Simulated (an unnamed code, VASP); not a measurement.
## One calculation of LiCuAuO2, two programs

The input INCAR:

```
SYSTEM = LiCuAuO2
PREC = Accurate ; ENCUT = 520
EDIFF = 1E-7 ; ISMEAR = -1
SIGMA = 0.05 ; LREAL = .False.
LASPH = .True. ; NELM = 80
ALGO = Normal ; ISIF = 2
LWAVE = .False. ; LCHARG = .False.
GGA = PE ; NBANDS = 26
```

File KPOINTS:

```
Automatic mesh
0
Gamma
  9 9 4
  0 0 0
```

The input POSCAR:

```
LiCuAuO2
1.0
    2.8539623424     -1.6668622648      0.0000000000
    2.8539623424      1.6668622648      0.0000000000
   -2.0512774080      0.0000000000      7.3358354809
Au Cu O Li
1 1 2 1
Direct
    0.9837460000      0.9837460000      0.9482990000
    0.5381130000      0.5381130000      0.6386720000
    0.8780830000      0.8780830000      0.6511660000
    0.0804940000      0.0804940000      0.2214780000
    0.4258140000      0.4258140000      0.2487190000
```

input.yaml

```yaml
crystal:
  lattice:
    - [2.8539623424, -1.6668622648, 0.0]
    - [2.8539623424, 1.6668622648, 0.0]
    - [-2.051277408, 0.0, 7.3358354809]
  atoms:
    - { symbol: Au, position: [0.983746, 0.983746, 0.948299] }
    - { symbol: Cu, position: [0.538113, 0.538113, 0.638672] }
    - { symbol: O, position: [0.878083, 0.878083, 0.651166] }
    - { symbol: O, position: [0.080494, 0.080494, 0.221478] }
    - { symbol: Li, position: [0.425814, 0.425814, 0.248719] }
hamiltonian:
  xc: pbe
  pseudopotentials: { kind: paw }
kpoints:
  mp_grid: { grid: [9, 9, 4] }
scf:
  occupations: { method: fermi_dirac, width: 0.05 }
output:
  forces: true
  stress: true
  eigenvalues: true
  write_density: true
  write_potential: true
  elf: true
  volumetric_format: npy
```

Change from the starting cell: volume scaled by 1.02.

Alike in both runs: task single point; functional PBE; k mesh 9 × 9 × 4; occupations fermi-dirac, width 0.05 eV; no spin polarisation.

|  | VASP | unnamed code |
| --- | --- | --- |
| version | VASP 6.6.1 | unnamed code |
| potentials or method | VASP PAW PBE potentials, release 64 (Au, Cu, O, Li_sv) | unnamed-code PAW |
| plane-wave cutoff (eV) | 520 | 420 |
| valence electrons in the cell | 37 | 53 |

The unnamed code gave:

| Property | Result |
| --- | --- |
| gap on the k mesh at the Fermi level (eV) | none |
| rms of the force components (eV/Å) | 0.155 |

Task: Which values does VASP return?

Result: gap on the k mesh at the Fermi level (eV): none; rms of the force components (eV/Å): 0.140.

Atom by atom the forces differ by 0.024 eV/Å (rms over components). A gap of «none» marks a metal or a gap that the smearing closes. With one functional, cell and mesh, what is left measures potentials, basis and numerics. The two sets of potentials don't hold the same shells in valence.

Caveats: an odd number of electrons without spin polarisation forces a metal; a magnetic or distorted state may lie lower; the run has no spin polarisation; semilocal functionals often make such compounds metallic where correlation or magnetic order opens a gap, which also shifts bond lengths. The runs have no spin-orbit coupling, so splittings on Au are missing.

Run times:

- unnamed code: 13 s of wall time on 2 threads of an Arm Neoverse V1, started by `dft run input.yaml --threads 2 --pin off --max-ram 5120MiB --backend cpu --events-out ev --progress --plain --runs-dir out`.

Each time is that of a single run on a host shared with other jobs, which can slow it. A run may also have computed things that aren't shown. The unnamed code was a development build.
